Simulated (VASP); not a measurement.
# TiHg (P4/mmm) in VASP: notebook, part 3 of 3

VASP 6.6.1. Earlier steps stand in the parts before.

## 4. Single point, r2SCAN (volume scaled by 1.10, then relaxed in part)

File POSCAR:

```
TiHg
1.0
    3.0833459318      0.0000000000      0.0000000000
    0.0000000000      3.0833459318      0.0000000000
    0.0000000000      0.0000000000      4.2355088573
Ti Hg
1 1
Direct
    0.5000000000      0.5000000000      0.5000000000
    0.0000000000      0.0000000000      0.0000000000
```

File INCAR.step1:

```
SYSTEM = TiHg
ALGO = Normal ; EDIFF = 1E-5
ENCUT = 550 ; GGA = PE
GGA_COMPAT = .FALSE. ; ISMEAR = 0
LASPH = .TRUE. ; LCHARG = .FALSE.
LREAL = .FALSE. ; LWAVE = .TRUE.
NBANDS = 19 ; NELM = 120
PREC = Accurate ; SIGMA = 0.1
```

File INCAR.step2:

```
SYSTEM = TiHg
ALGO = Normal ; EDIFF = 1E-6
ENCUT = 550 ; GGA_COMPAT = .FALSE.
ISIF = 2 ; ISMEAR = 0
ISTART = 1 ; LASPH = .TRUE.
LCHARG = .TRUE. ; LELF = .TRUE.
LMIXTAU = .TRUE. ; LREAL = .FALSE.
LVHAR = .TRUE. ; LWAVE = .FALSE.
METAGGA = R2SCAN ; NBANDS = 19
NELM = 120 ; PREC = Accurate
SIGMA = 0.1
```

File KPOINTS:

```
k-points
0
G
  14 14 10
  0 0 0
```

Potentials or basis: VASP PAW PBE potentials, release 64 (Ti_sv, Hg).

On the command line:

```console
cat potpaw_PBE.64/Ti_sv/POTCAR potpaw_PBE.64/Hg/POTCAR > POTCAR
cp INCAR.step1 INCAR
mpirun -np 1 vasp_std > vasp.out
cp INCAR.step2 INCAR
mpirun -np 1 vasp_std > vasp.out
```

OUTCAR:

```text
SYSTEM = TiHg
   EDIFF = 1E-6
   ENCUT = 550
   ISIF = 2
   ISMEAR = 0
   ISTART = 1
   LASPH = .TRUE.
   LREAL = .FALSE.
   METAGGA = R2SCAN
   NELM = 120
   PREC = Accurate

 ion  position               nearest neighbor table
   1  0.500  0.500  0.500-   2 3.04   2 3.04   2 3.04   2 3.04   2 3.04   2 3.04   2 3.04   2 3.04

   2  0.000  0.000  0.000-   1 3.04   1 3.04   1 3.04   1 3.04   1 3.04   1 3.04   1 3.04   1 3.04

  LATTYP: Found a simple tetragonal cell.
 ALAT       =     3.0833459318
 C/A-ratio  =     1.3736729355

  Lattice vectors:

 A1 = (   3.0833459318,   0.0000000000,   0.0000000000)
 A2 = (   0.0000000000,   3.0833459318,   0.0000000000)
 A3 = (   0.0000000000,   0.0000000000,   4.2355088573)

Analysis of symmetry for initial positions (statically):
=====================================================================
 Subroutine PRICEL returns:
 Original cell was already a primitive cell.

 Routine SETGRP: Setting up the symmetry group for a
 simple tetragonal supercell.

 Subroutine GETGRP returns: Found 16 space group operations
 (whereof 16 operations were pure point group operations)
 out of a pool of 16 trial point group operations.

The static configuration has the point symmetry D_4h.

Analysis of symmetry for dynamics (positions and initial velocities):
=====================================================================
 Subroutine PRICEL returns:
 Original cell was already a primitive cell.

 Routine SETGRP: Setting up the symmetry group for a
 simple tetragonal supercell.

 Subroutine GETGRP returns: Found 16 space group operations
 (whereof 16 operations were pure point group operations)
 out of a pool of 16 trial point group operations.

The dynamic configuration has the point symmetry D_4h.

 Subroutine INISYM returns: Found 16 space group operations
 (whereof 16 operations are pure point group operations),
 and found     1 'primitive' translations
[... 110 lines left out ...]
   ISMEAR =     0;   SIGMA  =   0.10  broadening in eV -4-tet -1-fermi 0-gaus
   EFERMI_NEDOS =   21; number of points for ismear=-14 and -15
   IALGO  =     38    algorithm
   IMIX   =      4    mixing-type and parameters
     AMIX     =   0.40;   BMIX     =  1.00
     AMIX_MAG =   1.60;   BMIX_MAG =  1.00
  volume/ion in A,a.u.               =      20.13       135.87
  Fermi-wavevector in a.u.,A,eV,Ry     =   1.377723  2.603519 25.825496  1.898120
  Thomas-Fermi vector in A             =   2.502850
   LORBIT       =      0    0 simple, 1 ext, 2 COOP (PROOUT), +10 PAW based schemes
   METAGGA = R2SCAN    functional components
   LHFCALC =     F    Hartree Fock is set to
   AEXX    =    0.0000 exact exchange contribution
   IVDW    =     0    specifies the selected vdW correction
   LEPSILON=     F    determine dielectric tensor
   LRPA    =     F    only Hartree local field effects (RPA)
 non-spin polarized calculation
 Gauss-broadening in eV      SIGMA  =   0.10
  energy-cutoff  :      550.00
  volume of cell :       40.27
 maximum number of plane-waves:      1208
 NGX is ok and might be reduce to    24
   NGX = 11   NGY = 11   NGZ = 17

 number of electron      24.0000003 magnetization

 Free energy of the ion-electron system (eV)
  ---------------------------------------------------
  ext. energy  EPLUGINS =         0.00000000
  ---------------------------------------------------
  free energy    TOTEN  =       -62.31671919 eV

  energy without entropy =      -62.30441254  energy(sigma->0) =      -62.31056587

 E-fermi :   5.4856     XC(G=0): -12.1903

 val. band max:        5.4841013810   @ k =   0.2857   0.0714   0.0000
 cond. band min:       5.4867132040   @ k =   0.4286   0.4286   0.0000
 fundamental gap:      0.0026118230
 Fermi energy:         5.4855698834

 k-point     1 :       0.0000    0.0000    0.0000
  band No.  band energies     occupation
      1     -54.1735      2.00000
      2     -29.5572      2.00000
      3     -29.1657      2.00000
      4     -29.1657      2.00000
      5      -3.7286      2.00000
      6      -3.0629      2.00000
[... 505 lines left out ...]
      6      -2.3394      2.00000
[... 11 lines left out ...]
     18      12.1681      0.00000
     19      14.0396      0.00000

 [... further k-points ...]

------------------------ aborting loop because EDIFF is reached ----------------------------------------

  FORCE on cell =-STRESS in cart. coord.  units (eV):
  Direction    XX          YY          ZZ          XY          YZ          ZX
  --------------------------------------------------------------------------------------
  -------------------------------------------------------------------------------------
  Total       -2.1321385     -2.1321385     -2.1935766      0.0000000     -0.0000000      0.0000000
  in kB      -84.8351636    -84.8351636    -87.2797096      0.0000000     -0.0000000      0.0000000
  external PRESSURE =     -85.6500123 kB  Pullay stress =       0.0000000 kB

 VOLUME and BASIS-vectors are now :
 -----------------------------------------------------------------------------
  energy-cutoff  :      550.00
  volume of cell :       40.27
      direct lattice vectors                 reciprocal lattice vectors
     3.083345932  0.000000000  0.000000000     0.324322999  0.000000000  0.000000000
     0.000000000  3.083345932  0.000000000     0.000000000  0.324322999  0.000000000
     0.000000000  0.000000000  4.235508857     0.000000000  0.000000000  0.236099140

 POSITION                                       TOTAL-FORCE (eV/Angst)
 -----------------------------------------------------------------------------------
      1.54167      1.54167      2.11775         0.000000      0.000000      0.000000
      0.00000      0.00000      0.00000         0.000000      0.000000      0.000000
 -----------------------------------------------------------------------------------
    total drift:                                0.000000      0.000000     -0.000000

  FREE ENERGIE OF THE ION-ELECTRON SYSTEM (eV)
  ---------------------------------------------------
  free  energy   TOTEN  =       -62.3167191892 eV

  energy  without entropy=      -62.3044125430  energy(sigma->0) =      -62.31056587
```

OSZICAR.step1:

```text
N       E                     dE             d eps       ncg     rms          rms(c)
DAV:   1     0.242645951755E+03    0.24265E+03   -0.13423E+04  8248   0.149E+03
DAV:   2     0.750912259109E+01   -0.23514E+03   -0.22880E+03  8261   0.405E+02
DAV:   3    -0.864983637904E+01   -0.16159E+02   -0.15950E+02 13480   0.984E+01
DAV:   4    -0.924141767434E+01   -0.59158E+00   -0.58529E+00  9678   0.148E+01
DAV:   5    -0.925476283929E+01   -0.13345E-01   -0.13342E-01  9832   0.214E+00    0.879E+00
DAV:   6    -0.812951764151E+01    0.11252E+01   -0.54143E+00  8767   0.206E+01    0.320E+00
DAV:   7    -0.800591479732E+01    0.12360E+00   -0.96810E-01  9090   0.854E+00    0.332E+00
DAV:   8    -0.797937442930E+01    0.26540E-01   -0.10715E-01  9127   0.277E+00    0.152E+00
DAV:   9    -0.797749556570E+01    0.18789E-02   -0.11684E-02  9421   0.111E+00    0.160E-01
DAV:  10    -0.797762971144E+01   -0.13415E-03   -0.12188E-03 11689   0.288E-01    0.810E-02
DAV:  11    -0.797763197873E+01   -0.22673E-05   -0.30068E-04  9330   0.146E-01    0.189E-02
DAV:  12    -0.797762960209E+01    0.23766E-05   -0.35742E-05  8393   0.582E-02
   1 F= -.79776296E+01 E0= -.79702843E+01  d E =-.146906E-01
```

It took 8 min on 1 thread of Intel Xeon 8259CL, shared host; peak memory 0.31 GiB.

Results:

- Free energy: -62.3167 eV
- Pressure: -8.6 GPa
- Band gap on the k mesh: zero (band 12 reaches 6.13 eV, above the bottom of band 13 at 5.14 eV)

Stress tensor (GPa, compression positive):
```
-8.48  0.00  0.00
 0.00 -8.48  0.00
 0.00  0.00 -8.73
```

Caveat: the PAW data sets were made with another functional, which shifts forces and pressure a little; spin-orbit coupling is left out, which moves the levels of the heavy elements.

## 5. Overview

| cell | gap on the mesh (eV) | pressure (GPa) |
| --- | --- | --- |
| a = 3.014, b = 3.014, c = 4.149 Å, 2 atoms | none | -2.6 |
| a = 3.046, b = 3.046, c = 4.184 Å, 2 atoms | none | -5.5 |
| a = 3.083, b = 3.083, c = 4.236 Å, 2 atoms | none | -8.6 |

Alike in all rows: task single point; level r2SCAN; potentials or basis VASP PAW PBE potentials, release 64 (Ti_sv, Hg); no spin polarisation; k mesh 14 × 14 × 10; cutoff (eV) 550; smearing gaussian 0.1 eV.

Caveats: the PAW data sets were made with another functional, which shifts forces and pressure a little; spin-orbit coupling is left out, which moves the levels of the heavy elements.

Absolute energies hang on the potentials; compare differences alone.
